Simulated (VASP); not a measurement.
# SF6 in VASP: single point with PBE+D3(BJ)

Aim: the single point of SF6 with PBE+D3(BJ).

Program: VASP 6.6.1. These are calculated values, not measurements. Logs are shortened: lines on timing, memory, paths and dates and some standing lists are left out, and cuts for length are marked.

## Step 1: The cell of the first run

The cell holds a molecule in a box, 7 atoms: a = 7.174 Å, b = 7.174 Å, c = 28.482 Å, α = 90.00°, β = 90.00°, γ = 120.00°.

## Step 2: Single point, PBE+D3(BJ)

INCAR reads:

```
ALGO = Normal
DIPOL = 0.5 0.5 0.668
EDIFF = 1E-6
ENCUT = 1010
GGA = PE
GGA_COMPAT = F
IDIPOL = 3
ISIF = 2
ISMEAR = 0
IVDW = 12
LASPH = T
LCHARG = F
LDIPOL = T
LREAL = F
LWAVE = F
NBANDS = 33
NELM = 120
NELMDL = -8
PREC = Accurate
SIGMA = 0.05
```

KPOINTS reads:

```
k-points
0
Gamma
  3 3 1
```

POSCAR reads:

```
SF6
1.0
    7.1741418973      0.0000000000      0.0000000000
   -3.5870709486      6.2129891334      0.0000000000
    0.0000000000      0.0000000000     28.4820779128
S F
1 6
Direct
    0.6541879926      0.0696795774      0.6677781675
    0.8213028185      0.1409098562      0.7101837422
    0.4862126518     -0.0017819431      0.6252844695
    0.8000050251      0.2972690360      0.6432875359
    0.5074587200     -0.1579545680      0.6922684065
    0.5247665204      0.1641647028      0.6948359099
    0.7825967042     -0.0257283153      0.6407275436
```

Potentials or basis: VASP PAW PBE potentials, release 64 (S, F_h).

Started as:

```console
> cat potpaw_PBE.64/S/POTCAR potpaw_PBE.64/F_h/POTCAR > POTCAR
> mpirun -np 1 vasp_std > vasp.out
```

OUTCAR:

```text
EDIFF = 1E-6
   ENCUT = 1010
   GGA = PE
   ISIF = 2
   ISMEAR = 0
   IVDW = 12
   LASPH = T
   LREAL = F
   NELM = 120
   NELMDL = -8
   PREC = Accurate
 IVDW          = 12

 ion  position               nearest neighbor table
   1  0.654  0.070  0.668-   4 1.59   7 1.59   5 1.59   2 1.60   6 1.60   3 1.60
   2  0.821  0.141  0.710-   1 1.60
   3  0.486  0.998  0.625-   1 1.60
   4  0.800  0.297  0.643-   1 1.59
   5  0.507  0.842  0.692-   1 1.59
   6  0.525  0.164  0.695-   1 1.60
   7  0.783  0.974  0.641-   1 1.59

  LATTYP: Found a hexagonal cell.
 ALAT       =     7.1741418973
 C/A-ratio  =     3.9701023928

  Lattice vectors:

 A1 = (   7.1741418973,   0.0000000000,   0.0000000000)
 A2 = (  -3.5870709486,   6.2129891334,   0.0000000000)
 A3 = (   0.0000000000,   0.0000000000,  28.4820779128)

Analysis of symmetry for initial positions (statically):
=====================================================================
 Subroutine PRICEL returns:
 Original cell was already a primitive cell.

 Routine SETGRP: Setting up the symmetry group for a
 hexagonal supercell.

 Subroutine GETGRP returns: Found  1 space group operations
 (whereof  1 operations were pure point group operations)
 out of a pool of 24 trial point group operations.

The static configuration has the point symmetry C_1 .

Analysis of symmetry for dynamics (positions and initial velocities):
=====================================================================
 Subroutine PRICEL returns:
 Original cell was already a primitive cell.

 Routine SETGRP: Setting up the symmetry group for a
 hexagonal supercell.

 Subroutine GETGRP returns: Found  1 space group operations
 (whereof  1 operations were pure point group operations)
 out of a pool of 24 trial point group operations.

The dynamic configuration has the point symmetry C_1 .

 Subroutine INISYM returns: Found  1 space group operations
 (whereof  1 operations are pure point group operations),
 and found     1 'primitive' translations

----------------------------------------------------------------------------------------

                                     Primitive cell

  volume of cell :    1269.5278

  direct lattice vectors                    reciprocal lattice vectors
     7.174141897  0.000000000  0.000000000     0.139389493  0.080476561  0.000000000
    -3.587070949  6.212989133  0.000000000     0.000000000  0.160953122  0.000000000
     0.000000000  0.000000000 28.482077913     0.000000000  0.000000000  0.035109798

  length of vectors
     7.174141897  7.174141897 28.482077913     0.160953122  0.160953122  0.035109798

  position of ions in fractional coordinates (direct lattice)
     0.654187993  0.069679577  0.667778168
     0.821302819  0.140909856  0.710183742
     0.486212652  0.998218057  0.625284470
     0.800005025  0.297269036  0.643287536
     0.507458720  0.842045432  0.692268406
     0.524766520  0.164164703  0.694835910
     0.782596704  0.974271685  0.640727544

  ion indices of the primitive-cell ions
   primitive index   ion index
                 1           1
                 2           2
                 3           3
                 4           4
                 5           5
                 6           6
                 7           7

----------------------------------------------------------------------------------------

 KPOINTS: k-points

Automatic generation of k-mesh.
 Grid dimensions read from file:
 generate k-points for:    3    3    1

 Generating k-lattice:

  Cartesian coordinates                     Fractional coordinates (reciprocal lattice)
     0.046463164  0.026825520  0.000000000     0.333333333  0.000000000  0.000000000
     0.000000000  0.053651041  0.000000000     0.000000000  0.333333333  0.000000000
     0.000000000  0.000000000  0.035109798     0.000000000  0.000000000  1.000000000

  Length of vectors
     0.053651041  0.053651041  0.035109798

  Shift w.r.t. Gamma in fractional coordinates (k-lattice)
     0.000000000  0.000000000  0.000000000

 Subroutine IBZKPT returns following result:
 ===========================================

 Found      5 irreducible k-points:

 Following reciprocal coordinates:
            Coordinates               Weight
  0.000000  0.000000  0.000000      1.000000
  0.333333  0.000000  0.000000      2.000000
  0.000000  0.333333  0.000000      2.000000
 -0.333333  0.333333  0.000000      2.000000
  0.333333  0.333333  0.000000      2.000000
   k-points           NKPTS =      5   k-points in BZ     NKDIM =      5   number of bands    NBANDS=     33
   number of dos      NEDOS =    301   number of ions     NIONS =      7
   total plane-waves  NPLWV = ******
   dimension x,y,z NGX =    80 NGY =   80 NGZ =  300
   dimension x,y,z NGXF=   160 NGYF=  160 NGZF=  600
   ions per type =               1   6
   NGX,Y,Z   is equivalent  to a cutoff of  18.54, 18.54, 17.51 a.u.
   NGXF,Y,Z  is equivalent  to a cutoff of  37.08, 37.08, 35.02 a.u.
 SYSTEM =  unknown system
   PREC   = accura    normal or accurate (medium, high low for compatibility)
   ISTART =      0    job   : 0-new  1-cont  2-samecut
   ICHARG =      2    charge: 1-file 2-atom 10-const
   ISPIN  =      1    spin polarized calculation?
   LNONCOLLINEAR =      F non collinear calculations
   LSORBIT =      F    spin-orbit coupling
   LASPH  =      T    aspherical Exc in radial PAW
   ENCUT  = 1010.0 eV  74.23 Ry    8.62 a.u.  18.59 18.59 73.81*2*pi/ulx,y,z
   NELM   =    120;   NELMIN=  2; NELMDL= -8     # of ELM steps
   EDIFF  = 0.1E-05   stopping-criterion for ELM
   LREAL  =      F    real-space projection
   EDIFFG = 0.1E-04   stopping-criterion for IOM
   NSW    =      0    number of steps for IOM
   IBRION =     -1    ionic relax: 0-MD 1-quasi-New 2-CG
   NFREE  =      0    steps in history (QN), initial steepest desc. (CG)
   ISIF   =      2    stress and relaxation
   ISYM   =      2    0-nonsym 1-usesym 2-fastsym
   POTIM  = 0.5000    time-step for ionic-motion
   TEBEG  =    0.0;   TEEND  =   0.0 temperature during run
   PSTRESS=    0.0 pullay stress
   NELECT =      48.0000    total number of electrons
   NUPDOWN=      -1.0000    fix difference up-down
   EMIN   =  10.00;   EMAX   =-10.00  energy-range for DOS
   EFERMI =   0.00;   METHOD = LEGACY
   ISMEAR =     0;   SIGMA  =   0.05  broadening in eV -4-tet -1-fermi 0-gaus
   EFERMI_NEDOS =   21; number of points for ismear=-14 and -15
   IALGO  =     38    algorithm
   IMIX   =      4    mixing-type and parameters
     AMIX     =   0.40;   BMIX     =  1.00
     AMIX_MAG =   1.60;   BMIX_MAG =  1.00
  volume/ion in A,a.u.               =     181.36      1223.89
  Fermi-wavevector in a.u.,A,eV,Ry     =   0.549466  1.038341  4.107781  0.301913
  Thomas-Fermi vector in A             =   1.580609
   LORBIT       =      0    0 simple, 1 ext, 2 COOP (PROOUT), +10 PAW based schemes
   GGA     = PE    functional components
   LHFCALC =     F    Hartree Fock is set to
   AEXX    =    0.0000 exact exchange contribution
   IVDW    =    12    specifies the selected vdW correction
   LEPSILON=     F    determine dielectric tensor
   LRPA    =     F    only Hartree local field effects (RPA)
 non-spin polarized calculation
 Gauss-broadening in eV      SIGMA  =   0.05
  energy-cutoff  :     1010.00
  volume of cell :     1269.53
 maximum number of plane-waves:     92649
 NGX is ok and might be reduce to    80
   NGX = 37   NGY = 37   NGZ =147

 number of electron      47.9999999 magnetization

 dipolmoment           0.000000      0.000000     -0.002108 electrons x Angstroem

 Free energy of the ion-electron system (eV)
  ---------------------------------------------------
  ext. energy  EPLUGINS =         0.00000000
  ---------------------------------------------------
  free energy    TOTEN  =       -27.45562791 eV

  energy without entropy =      -27.45562791  energy(sigma->0) =      -27.45562791

 E-fermi :  -9.4359     XC(G=0):  -0.9700

 val. band max:       -9.6757456049   @ k =   0.0000   0.0000   0.0000
 cond. band min:      -3.1306918116   @ k =   0.0000   0.0000   0.0000
 fundamental gap:      6.5450537934
 Fermi energy:        -9.4358904264

 k-point     1 :       0.0000    0.0000    0.0000
  band No.  band energies     occupation
      1     -34.6917      2.00000
      2     -31.6788      2.00000
      3     -31.6674      2.00000
      4     -31.6221      2.00000
      5     -30.4474      2.00000
      6     -30.4218      2.00000
[... 25 lines left out ...]
     32       1.5513      0.00000
     33       1.8271      0.00000

 k-point     2 :       0.3333    0.0000    0.0000
  band No.  band energies     occupation
      1     -34.6917      2.00000
      2     -31.6789      2.00000
      3     -31.6675      2.00000
      4     -31.6221      2.00000
      5     -30.4473      2.00000
      6     -30.4219      2.00000
[... 25 lines left out ...]
     32       1.5306      0.00000
     33       1.7985      0.00000

 k-point     3 :       0.0000    0.3333    0.0000
  band No.  band energies     occupation
      1     -34.6917      2.00000
      2     -31.6789      2.00000
      3     -31.6674      2.00000
      4     -31.6221      2.00000
      5     -30.4475      2.00000
      6     -30.4218      2.00000
[... 25 lines left out ...]
     32       1.5153      0.00000
     33       1.7346      0.00000

 k-point     4 :      -0.3333    0.3333    0.0000
  band No.  band energies     occupation
      1     -34.6917      2.00000
      2     -31.6788      2.00000
      3     -31.6675      2.00000
      4     -31.6221      2.00000
      5     -30.4475      2.00000
      6     -30.4218      2.00000
[... 25 lines left out ...]
     32       1.5425      0.00000
     33       1.7455      0.00000

 k-point     5 :       0.3333    0.3333    0.0000
  band No.  band energies     occupation
      1     -34.6917      2.00000
      2     -31.6789      2.00000
      3     -31.6675      2.00000
      4     -31.6221      2.00000
      5     -30.4474      2.00000
      6     -30.4218      2.00000
[... 25 lines left out ...]
     32       1.8022      0.00000
     33       1.8056      0.00000

------------------------ aborting loop because EDIFF is reached ----------------------------------------

 vacuum level on the upper side and lower side of the slab       (xc-potential included)        -0.110        -0.102

 Edisp (eV)   -0.14209

 E8    (eV) :    -0.0406

  FORCE on cell =-STRESS in cart. coord.  units (eV):
  Direction    XX          YY          ZZ          XY          YZ          ZX
  --------------------------------------------------------------------------------------
  -------------------------------------------------------------------------------------
  Total      -0.70899    -0.57454    -0.53073    -0.04730    -0.08693    -0.13386
  in kB      -0.89476    -0.72508    -0.66979    -0.05970    -0.10971    -0.16894
  external pressure =       -0.76 kB  Pullay stress =        0.00 kB

 VOLUME and BASIS-vectors are now :
 -----------------------------------------------------------------------------
  energy-cutoff  :     1010.00
  volume of cell :     1269.53
      direct lattice vectors                 reciprocal lattice vectors
     7.174141897  0.000000000  0.000000000     0.139389493  0.080476561  0.000000000
    -3.587070949  6.212989133  0.000000000     0.000000000  0.160953122  0.000000000
     0.000000000  0.000000000 28.482077913     0.000000000  0.000000000  0.035109798

 POSITION                                       TOTAL-FORCE (eV/Angst)
 -----------------------------------------------------------------------------------
      4.44329      0.43292     19.01971        -0.142272     -0.068684     -0.047230
      5.38669      0.87547     20.22751        -0.096381     -0.050313     -0.106668
     -0.09252      6.20192     17.80940         0.180074      0.081928      0.164890
      4.67302      1.84693     18.32217         0.002974     -0.112785      0.026815
      0.62010      5.23162     19.71724         0.042555      0.100651     -0.033183
      3.17588      1.01995     19.79037         0.119005     -0.026373     -0.046231
      2.11968      6.05314     18.24925        -0.105955      0.075576      0.041608
 -----------------------------------------------------------------------------------
    total drift:                                0.000379      0.000283      0.001006

  FREE ENERGIE OF THE ION-ELECTRON SYSTEM (eV)
  ---------------------------------------------------
  free  energy   TOTEN  =       -27.5977136136 eV

  energy  without entropy=      -27.5977136136  energy(sigma->0) =      -27.59771361

 vacuum level on the upper side and lower side of the slab         0.411         0.419
```

Wall time 26 min (1 thread of Intel Xeon Platinum 8259CL at 2.50GHz (Skylake/Cascade Lake), shared host); peak memory 3 GiB.

Results:

* Free energy: -27.5977 eV
* Largest force: 0.258 eV/Å
* Gap between the frontier levels: 6.54 eV
* Dispersion energy per atom: -0.020 eV

Forces on the atoms (eV/Å):
```
S   -0.142 -0.069 -0.047
F   -0.096 -0.050 -0.107
F    0.180  0.082  0.165
F    0.003 -0.113  0.027
F    0.043  0.101 -0.033
F    0.119 -0.026 -0.046
F   -0.106  0.076  0.042
```
